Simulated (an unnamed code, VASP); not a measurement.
**Cs (bcc): VASP beside the unnamed code**

Wanted: the spread between two codes on one cell, functional and k mesh. The cell is taken from a series of runs on this material, whose earlier steps may have relaxed, scaled, displaced or heated it; both programs get it as it stands.

Calculated with the unnamed code; plane waves, with VASP 6.6.1 beside it; HSE06.

## Step 1: The starting structure

Symmetry: Im-3m, No. 229, cubic system. The conventional cell has a = 6.151 Å, b = 6.151 Å, c = 6.151 Å, α = 90.00°, β = 90.00°, γ = 90.00°.

## Step 2: unnamed code: single point, HSE06

The unnamed code runs on its default PAW (the set named soft_2) files.

A single point takes one fixed geometry, so differences don't come from the geometry; what else differs is listed under the comparison.

File input.yaml:

```yaml
crystal:
  lattice:
    - [-3.0755601003, 3.0755601003, 3.0755601003]
    - [3.0755601003, -3.0755601003, 3.0755601003]
    - [3.0755601003, 3.0755601003, -3.0755601003]
  atoms:
    - { symbol: Cs, position: [0.0, 0.0, 0.0] }
basis:
  ecutwfc: 420
  xc_grid: 2
hamiltonian:
  xc: hse06
kpoints:
  mp_grid: { grid: [5, 5, 5] }
scf:
  occupations: { method: fermi_dirac, width: 0.05 }
  max_iter: 150
output:
  forces: true
  stress: true
checkpoint:
  write: "../hse06.run"
  compress: false
  write_wavefunctions: false
  write_every: 100000
```

Started as:

```bash
> dft run input.yaml --threads 4 --pin off --max-ram 9420MiB --backend cpu --events-out ev --progress --plain --runs-dir out
```

Numbers of over 12 decimals in the logs are rounded to 6 here.

Log:

```text
Warning: output.stress: scf.convergence.dr2_threshold = 1e-7 eV (the SCF's general default) is looser than the 1e-10 eV advised for a printed stress (1e-10 eV for each atom of the cell: 1). What an SCF threshold leaves in a stress goes as its square root, and in the free energy as the threshold itself, and one threshold admits the most on a small cell: [figures from the program's tests cut] Set scf.convergence.dr2_threshold to 1e-10 eV or tighter. The threshold is an SCF's pass mark: one that does not reach it within its budget of iterations ends unconverged, or closes short of it on a stop that the run arms, and scf.convergence.dr2_threshold's page says what that costs each kind of run
Warning: output.stress: scf.exx.energy_threshold = 1e-6 eV is looser than the 1e-8 eV advised for a stress under a hybrid functional (1e-8 eV for each atom of the cell: 1). Every SCF of the exchange loop can meet its threshold on dr2 while the loop round them stops early: no threshold on dr2 bounds what that leaves in the stress. Set scf.exx.energy_threshold to 1e-8 eV or tighter. The threshold is the loop's pass mark: a loop that does not reach it within its budget of cycles ends unconverged, and scf.exx.energy_threshold's page has the law
Engine: dft, aarch64-unknown-linux-gnu
Pseudopotentials: kind: paw
Pseudopotential: Cs, paw, valence charge 9, recommended cutoff 420 eV (normal), Cs.paw
Functional definition: HSE06
  parameter a = 0.25
  parameter omega = 0.11/bohr
  exchange = pbe_x - a*pbe_x_sr(omega) + a*exact_x_sr(omega)
  correlation = pbe_c
Crystal: 1 atoms, lattice volume = 116.368 Å³
Basis set: ecut = 420 eV, 2243 PW (Γ), exchange–correlation on 72×72×72 points (8 copies of the dense FFT grid, shifted against one another)
Bands: 9, of which v1, the nominal top of the filled ones, is band 5 counted from 1 (4 counted from 0)
Symmetry: 48 space group operations
Space group: Im-3m (ITA 229), of the structure as read, at distance tolerance 4.9e-5 Å
k-points: 10 of 125
Non-local potential: Cs, projectors of the file, l = 0: 3, l = 1: 2, l = 2: 2, l = 3: 2
PAW form: soft (Blöchl's): semilocal exchange-correlation on the pseudo side does not see the compensation charge
PAW frozen core: Cs, regenerated for the run's functional, and the local potential with it (the file was generated under x = pbe(κ = 0.804, μ = 0.219515), c = pbe(β = 0.066725))
PAW one-centre angular grid: Cs, 194 points (default); XC on 96 Gauss nodes
Initial density: superposition of atomic densities (neutral atoms: chi_scale 0, normalization atom), corrected by the library's trained network
Initial wavefunctions: pseudopotential atomic-orbital guess
Functional: x = pbe(κ = 0.804, μ = 0.219515), c = pbe(β = 0.066725), warm-up for x = pbe(κ = 0.804, μ = 0.219515) + 0.25 (exact − pbe) at short range (hse, ω = 0.207870 Å⁻¹), c = pbe(β = 0.066725); HSE06 as pw.x's `hse` composes it (authors' and Libxc's form: `xc: wpbeh`)
SCF iter   1: F=—  HF=-5670.775762 eV  |F-HF|=—  |Δ(HF+E_count)|=         —  Δρ=3.67e-4  dr2=1.15e-4  ethr=1.77e-3  ⟨swp⟩=13.8  Hψ=648  notcnv=0
preconditioner: auto → none  [insulator: Δε(μ)=0.347 eV  Ē_g=2.730 eV  σ=0.050 eV  W_gap=0.69  n_scr=12 (ndim 8)  ℏωp=3.4 eV  f_vac=0.000  D(μ)=1.67/eV (n_scr^D=12)]
SCF iter   2: F=—  HF=-5670.776124 eV  |F-HF|=—  |Δ(HF+E_count)|=   3.62e-4  Δρ=1.74e-4  dr2=2.42e-5  ethr=1.28e-6  ⟨swp⟩=6.8  Hψ=358  notcnv=0  defer=2
iter 3 solved again at ethr=1.59e-9 eV; its pass at ethr=2.69e-7 eV (dr2=1.43e-7 eV) is discarded
SCF iter   3: F=—  HF=-5670.776152 eV  |F-HF|=—  |Δ(HF+E_count)|=   2.77e-5  Δρ=1.48e-5  dr2=2.04e-7  ethr=1.59e-9  ⟨swp⟩=4.6  Hψ=422  notcnv=0
eigensolver tolerance schedule calibrated: the retry pair's looser diagonalisation under-reported the residual by θ = 0.30 (0.13/decade); ethr = c·dr2/N_el runs at the constant in force after the calibration composes with the one it found (an armed cap, an earlier calibration), c = 5.6e-2
SCF iter   4: F=—  HF=-5670.776152 eV  |F-HF|=—  |Δ(HF+E_count)|=   3.37e-7  Δρ=5.26e-6  dr2=3.27e-8  ethr=1.26e-9  ⟨swp⟩=3.3  Hψ=189  notcnv=0
SCF iter   5: F=-5670.776152 eV  HF=-5670.776152 eV  |F-HF|=1.65e-9  |Δ(HF+E_count)|=   1.25e-8  Δρ=5.76e-7  dr2=2.40e-10  ethr=2.02e-10  ⟨swp⟩=3.2  Hψ=188  notcnv=0
SCF 1 converged in 5 iterations: F = -5670.776152 eV  dr2 = 2.40e-10
  greatest PAW one-centre occupation: 0.930 electrons in one spin orbital (limit 2), on the Cs atom at site 0 (counted from 0), in its partial waves of l = 0
Initial density: handed on by an earlier stage of this run
Initial wavefunctions: those handed on with the density
Functional: x = pbe(κ = 0.804, μ = 0.219515) + 0.25 (exact − pbe) at short range (hse, ω = 0.207870 Å⁻¹), c = pbe(β = 0.066725); HSE06 as pw.x's `hse` composes it (authors' and Libxc's form: `xc: wpbeh`)
Exchange kernel: α = 0.2500, screened, ω = 0.2079 Å⁻¹, Wigner–Seitz truncation, v(0) = 1046.8930 eV·Å³, q-mesh 5×5×5, nearest image of the exchange supercell L = 26.64 Å, pair-density grid 20×20×20, without the augmentation charges, whose exchange is taken in its separable form by FFT convolution over the k-point mesh (sized by the pseudopotential files, 30×30×30 at the most), smooth part of the exact exchange by density-matrix convolution
Frozen-core exchange: fock
iter 1 solved again at ethr=1.05e-6 eV; its pass at ethr=1.00e-1 eV (dr2=1.69e-4 eV) is discarded
SCF iter   1: F=—  HF=-5675.711251 eV  |F-HF|=—  |Δ(HF+E_count)|=         —  Δρ=7.27e-4  dr2=2.44e-4  ethr=1.05e-6  ⟨swp⟩=10.3  Hψ=698  notcnv=0
preconditioner: auto → none  [insulator: Δε(μ)=0.381 eV  Ē_g=3.079 eV  σ=0.050 eV  W_gap=0.69  n_scr=12 (ndim 8)  ℏωp=3.4 eV  f_vac=0.000  D(μ)=1.66/eV (n_scr^D=12)]
SCF iter   2: F=—  HF=-5675.711351 eV  |F-HF|=—  |Δ(HF+E_count)|=   1.00e-4  Δρ=3.58e-4  dr2=7.74e-5  ethr=1.05e-6  ⟨swp⟩=2.0  Hψ=138  notcnv=0
SCF iter   3: F=—  HF=-5675.711396 eV  |F-HF|=—  |Δ(HF+E_count)|=   4.50e-5  Δρ=1.04e-5  dr2=2.54e-5  ethr=3.42e-7  ⟨swp⟩=2.9  Hψ=149  notcnv=0
SCF iter   4: F=—  HF=-5675.711858 eV  |F-HF|=—  |Δ(HF+E_count)|=   4.62e-4  Δρ=4.18e-5  dr2=1.58e-6  ethr=9.19e-10  ⟨swp⟩=8.0  Hψ=512  notcnv=0  defer=11
SCF iter   5: F=-5675.711858 eV  HF=-5675.711858 eV  |F-HF|=2.66e-8  |Δ(HF+E_count)|=   6.90e-7  Δρ=7.70e-6  dr2=1.17e-7  ethr=9.19e-10  ⟨swp⟩=4.0  Hψ=215  notcnv=0  defer=2
SCF 2 stopped early in 5 iterations: F = -5675.711858 eV  dr2 = 1.17e-7
  greatest PAW one-centre occupation: 0.933 electrons in one spin orbital (limit 2), on the Cs atom at site 0 (counted from 0), in its partial waves of l = 0
hybrid outer 1: dexx = +5.911e-4 eV, tail = 3.79e-6 eV
Exchange kernel: α = 0.2500, screened, ω = 0.2079 Å⁻¹, Wigner–Seitz truncation, v(0) = 1046.8930 eV·Å³, q-mesh 5×5×5, nearest image of the exchange supercell L = 26.64 Å, pair-density grid 20×20×20, without the augmentation charges, whose exchange is taken in its separable form by FFT convolution over the k-point mesh (sized by the pseudopotential files, 30×30×30 at the most), smooth part of the exact exchange by density-matrix convolution
Frozen-core exchange: fock
SCF iter   1: F=—  HF=-5675.711944 eV  |F-HF|=—  |Δ(HF+E_count)|=         —  Δρ=1.45e-5  dr2=9.77e-8  ethr=2.11e-7  ⟨swp⟩=6.0  Hψ=294  notcnv=0
preconditioner: auto → none  [insulator: Δε(μ)=0.379 eV  Ē_g=3.083 eV  σ=0.050 eV  W_gap=0.69  n_scr=12 (ndim 8)  ℏωp=3.4 eV  f_vac=0.000  D(μ)=1.66/eV (n_scr^D=12)]
SCF iter   2: F=-5675.711944 eV  HF=-5675.711944 eV  |F-HF|=2.14e-10  |Δ(HF+E_count)|=   2.34e-8  Δρ=1.34e-6  dr2=8.47e-9  ethr=5.04e-10  ⟨swp⟩=4.2  Hψ=218  notcnv=0
SCF 3 converged in 2 iterations: F = -5675.711944 eV  dr2 = 8.47e-9
  Residual-converged pass: ⟨swp⟩=3.4  Hψ=186  notcnv=0  max |occ|·‖R‖ = 1.6e-6 eV (tolerance 2.4e-6 eV)  dr2=8.53e-9  dr2_onsite=3.01e-10  max |Δocc| = 5.2e-13
hybrid outer 2: dexx = +9.844e-8 eV, tail = 1.91e-8 eV, Δε = 1.04e-3 eV (about 7.13e-5 eV left of the loop's levels)
hybrid SCF converged: 2 outer / 7 inner (+5 warm-up), last move |dexx| = 9.84e-8 eV, tail = 1.91e-8 eV
Stability not checked: this state was not tested for a lower state beside it, because the functional holds exact exchange (a hybrid, or Hartree-Fock), whose exchange loop this test does not read (fock_operator; see scf.lower_state_search)
Free energy (F): -5675.711944 eV
Frozen-core exchange: fock
Harris-Foulkes:  -5675.711944 eV  (|F-HF|=2.14e-10)
Internal energy: -5675.699866 eV  (E = F + TS)
E sigma→0 (E₀):  -5675.705905 eV
Entropy (-TS):   -0.012078 eV (-12.078 meV/atom)
Fermi energy:    2.282890 eV
--- Per-component energies (eV) ---
  E_band       = -103.390608
  E_kinetic    = 140.663001
  E_local      = -395.655848  (includes V_loc(G=0)·N_el)
  E_nonlocal   = 30.320364
  E_hartree    = 138.691628
  E_xc         = -138.737191
  E_vxc        = -100.129227  (∫ρ·V_xc dr)
  E_exx        = -15.516561  (= α·E_x^exact, valence–valence)
  E_paw        = -5090.272954  (= ΣΔE_a)
  E_vpaw       = -24.939776  (= ΣTr[D̂ρ^β])
  E_aug_tail   = -0.000001  (compensation charges beyond the density's cutoff)
  E_ewald      = -345.034502
  E_core_change = -0.157801  (= ΣΔE_core)
  E_smearing   = -0.012078  (= −TS)
  E_closure    = -0.000000  (closes the sum)
  Σ components = -5675.711944   (vs F -5675.711944, Δ=0.00e0)
--- Forces (eV/Å), atoms counted from 1 ---
  atom   1  Cs     0.00000000     0.00000000     0.00000000
  max |Σ_I F_I| component: 5.26e-31 eV/Å
--- Stress (GPa, compression-positive) ---
        0.073371      -0.000000      -0.000000
        0.000000       0.073371      -0.000000
        0.000000       0.000000       0.073371
  P = ⅓ Tr σ = 0.0734 GPa (0.734 kbar)
--- Band table (eV; the first three rows and the last of 10) ---
  k-point 0: bands = ["-23.7655", "-9.5125", "-9.5125", "-9.5125", "0.2904", "5.0654", "5.0654"]
  k-point 1: bands = ["-23.7631", "-9.5620", "-9.5282", "-9.5125", "0.7800", "4.4653", "4.6532"]
  k-point 2: bands = ["-23.7592", "-9.6383", "-9.5535", "-9.5126", "1.9429", "3.4152", "4.2103"]
  k-point 9: bands = ["-23.7541", "-9.6088", "-9.6001", "-9.6001", "2.9175", "3.2054", "5.0083"]
  guard bands above this table: 2 of the run's 9 bands. The solve was not asked for them (output.publish_guard_bands: true or output.eigenvalues: true publishes all)
```

The job ended after 68 s (4 threads of Arm Neoverse V2, overloaded host).

The run ends at a pressure of 0.07 GPa.

## Step 3: VASP: single point, HSE06

The same cell, functional, mesh and smearing now go to VASP, with its own data sets.

Lines of VASP's logs that name or quote its potential files are left out.

The run reads the wave functions of an earlier VASP run, which isn't shown here.

File INCAR:

```
SYSTEM = Cs
PREC = Accurate
ENCUT = 400
EDIFF = 1E-06
NELM = 100
ISMEAR = -1
SIGMA = 0.05
LREAL = .FALSE.
ALGO = Normal
LHFCALC = .TRUE.
AEXX = 0.25
GGA = PE
HFSCREEN = 0.208
LASPH = .TRUE.
NBANDS = 10
PRECFOCK = Fast
LORBIT = 11
LWAVE = .FALSE.
LCHARG = .FALSE.
KPAR = 8
ISIF = 2
```

File POSCAR:

```
Cs
1.0
   -3.0755601003      3.0755601003      3.0755601003
    3.0755601003     -3.0755601003      3.0755601003
    3.0755601003      3.0755601003     -3.0755601003
Cs
1
Direct
    0.0000000000      0.0000000000      0.0000000000
```

File KPOINTS:

```
Automatic mesh
0
Gamma
5 5 5
0 0 0
```

PAW data sets: Cs_sv (PBE family, release 64).

Started as:

```bash
> mpirun -np 8 vasp_std
```

Log:

```text
[banner, memory and clock lines left out]
running    8 mpi-ranks, on    1 nodes
 distrk:  each k-point on    1 cores,    8 groups
 distr:  one band on    1 cores,    1 groups

 POSCAR found type information on POSCAR Cs
 POSCAR found :  1 types and       1 ions
|                                                                             |
|           W    W    AA    RRRRR   N    N  II  N    N   GGGG   !!!           |
|           W    W   A  A   R    R  NN   N  II  NN   N  G    G  !!!           |
|           W    W  A    A  R    R  N N  N  II  N N  N  G       !!!           |
|           W WW W  AAAAAA  RRRRR   N  N N  II  N  N N  G  GGG   !            |
|           WW  WW  A    A  R   R   N   NN  II  N   NN  G    G                |
|           W    W  A    A  R    R  N    N  II  N    N   GGGG   !!!           |
|                                                                             |
|     For optimal performance we recommend to set                             |
|       NCORE = 2 up to number-of-cores-per-socket                            |
|     NCORE specifies how many cores store one orbital (NPAR=cpu/NCORE).      |
|     This setting can greatly improve the performance of VASP for DFT.       |
|     The default, NCORE=1 might be grossly inefficient on modern             |
|     multi-core architectures or massively parallel machines. Do your        |
|     Unfortunately you need to use the default for GW and RPA                |
|     calculations (for HF NCORE is supported but not extensively tested      |
|     yet).                                                                   |
|                                                                             |

 LDA part: xc-table for (Slater+PW92), standard interpolation
 found WAVECAR, reading the header
 POSCAR, INCAR and KPOINTS ok, starting setup
 FFT: planning ... GRIDC
 FFT: planning ... GRID_SOFT
 FFT: planning ... GRID
 reading WAVECAR
 the WAVECAR file was read successfully
 initial charge from wavefunction
 entering main loop
       N       E                     dE             d eps       ncg     rms          rms(c)
DAV:   1    -0.939147528837E+00   -0.93915E+00   -0.32624E-01   204   0.429E+00    0.984E-01
DAV:   2    -0.940134265602E+00   -0.98674E-03   -0.20561E-03   256   0.219E-01    0.629E-01
DAV:   3    -0.939814229358E+00    0.32004E-03   -0.25837E-04   278   0.126E-01    0.374E-01
DAV:   4    -0.939714896785E+00    0.99333E-04   -0.80743E-05   262   0.743E-02    0.220E-01
DAV:   5    -0.939684845362E+00    0.30051E-04   -0.23034E-05   250   0.430E-02    0.129E-01
DAV:   6    -0.939677690898E+00    0.71545E-05   -0.65511E-06   270   0.248E-02    0.763E-02
DAV:   7    -0.939677107640E+00    0.58326E-06   -0.19446E-06   212   0.143E-02
   1 F= -.93967711E+00 E0= -.93363869E+00  d E =-.120768E-01
```

From OUTCAR (step 3):

```text
ion  position               nearest neighbor table
   1  0.000  0.000  0.000-

  LATTYP: Found a body centered cubic cell.
 ALAT       =     6.1511202006

 Subroutine GETGRP returns: Found 48 space group operations
 (whereof 48 operations were pure point group operations)

The static configuration has the point symmetry O_h .

 Found     10 irreducible k-points:

   k-points           NKPTS =     10   k-points in BZ     NKDIM =    125   number of bands    NBANDS=     10

   dimension x,y,z NGX =    36 NGY =   36 NGZ =   36
   dimension x,y,z NGXF=    72 NGYF=   72 NGZF=   72

   ENCUT  =  400.0 eV  29.40 Ry    5.42 a.u.   8.69  8.69  8.69*2*pi/ulx,y,z

   NELECT =       9.0000    total number of electrons

 k-points in reciprocal lattice and weights: Automatic mesh
   0.00000000  0.00000000  0.00000000       0.008
   0.20000000  0.00000000  0.00000000       0.096
   0.40000000  0.00000000  0.00000000       0.096
   0.20000000  0.20000000  0.00000000       0.192
   0.40000000  0.20000000  0.00000000       0.192
   0.20000000  0.20000000  0.20000000       0.064
  -0.20000000  0.20000000  0.20000000       0.048
  -0.40000000  0.40000000  0.20000000       0.192
  -0.40000000 -0.40000000  0.20000000       0.064
  -0.40000000  0.40000000  0.40000000       0.048

  exchange ACFDT corr.  =         0.00000000  see jH, gK, PRB 81, 115126

 average (electrostatic) potential at core
       1 -48.2948

 E-fermi :   0.5280

 k-point     1 :       0.0000    0.0000    0.0000
  band No.  band energies     occupation
      1     -25.5502      2.00000
      2     -11.2781      2.00000
      3     -11.2781      2.00000
      4     -11.2781      2.00000
      5      -1.4639      2.00000
      6       3.3145      0.00000
      7       3.3145      0.00000
      8       3.3145      0.00000
      9       4.1952      0.00000
     10       4.1952      0.00000

 k-point     2 :       0.2000    0.0000    0.0000
  band No.  band energies     occupation
      1     -25.5478      2.00000
      2     -11.3273      2.00000
      3     -11.2937      2.00000
      4     -11.2781      2.00000
      5      -0.9746      2.00000
      6       2.7176      0.00000
      7       2.9036      0.00000
      8       3.7624      0.00000
      9       3.9806      0.00000
     10       4.1446      0.00000

 k-point     3 :       0.4000    0.0000    0.0000
  band No.  band energies     occupation
      1     -25.5439      2.00000
      2     -11.4032      2.00000
      3     -11.3188      2.00000
      4     -11.2782      2.00000
      5       0.1879      1.99778
      6       1.6622      0.00000
      7       2.4583      0.00000
      8       4.0977      0.00000
      9       4.4405      0.00000
     10       5.0283      0.00000

  Total        0.0382295      0.0382295      0.0382295      0.0000000     -0.0000000      0.0000000
  in kB        0.5263525      0.5263525      0.5263525      0.0000000     -0.0000000      0.0000000
  external PRESSURE =       0.5263525 kB  Pullay stress =       0.0000000 kB

  energy-cutoff  :      400.00
  volume of cell :      116.37
      direct lattice vectors                 reciprocal lattice vectors
    -3.075560100  3.075560100  3.075560100     0.000000000  0.162572014  0.162572014
     3.075560100 -3.075560100  3.075560100     0.162572014  0.000000000  0.162572014
     3.075560100  3.075560100 -3.075560100     0.162572014  0.162572014  0.000000000

 POSITION                                       TOTAL-FORCE (eV/Angst)
 -----------------------------------------------------------------------------------
      0.00000      0.00000      0.00000         0.000000     -0.000000     -0.000000
 -----------------------------------------------------------------------------------
    total drift:                                0.000000     -0.000000     -0.000000

  FREE ENERGIE OF THE ION-ELECTRON SYSTEM (eV)
  ---------------------------------------------------
  free  energy   TOTEN  =        -0.9396771076 eV

  energy  without entropy=       -0.9276002662  energy(sigma->0) =       -0.93363869

 total charge
# of ion       s       p       d       tot
------------------------------------------
    1        2.166   4.716   0.007   6.889

[... 3 further parts left out ...]
```

The k-mesh is coarse for exact exchange; levels may shift by about 0.1 eV on a finer one.

## Step 4: Comparison

Known differences besides the potentials themselves: exact exchange at q = 0 is treated differently, which shows on coarse meshes; VASP keeps PBE cores, the unnamed code makes them for the functional; the cutoff is 420 eV in the unnamed code and 400 eV in VASP; VASP takes a coarser grid for exact exchange (PRECFOCK = Fast). Total energies have different zeros and are not compared.

Compared:

| quantity | unnamed code | VASP | difference |
| --- | --- | --- | --- |
| pressure (GPa) | 0.07 | 0.05 | +0.02 |

## Step 5: Results

```yaml
difference_in_pressure_single_point_hse06: 0.021 GPa
```

**Reading.** The difference in pressure is 0.021 GPa (single point, HSE06), within the 1 GPa picked in this series as the mark of a large difference. How closely two codes agree says nothing of how well the functional describes the real material.

[Lines on the potential files, build, host, timing and source positions are cut from VASP's logs without a mark.]

[Logs are printed without paths, hosts, clocks, repeated set-up lines and the standing remarks that a program may print on its own settings, such as how far it seeks lower states.]

[Hosts, paths, dates, database ids (printed as entryN), source tags and the programs' standing remarks are cut or masked in the printed files.]

[VASP runs that did not converge can be left out without a line of their own.]
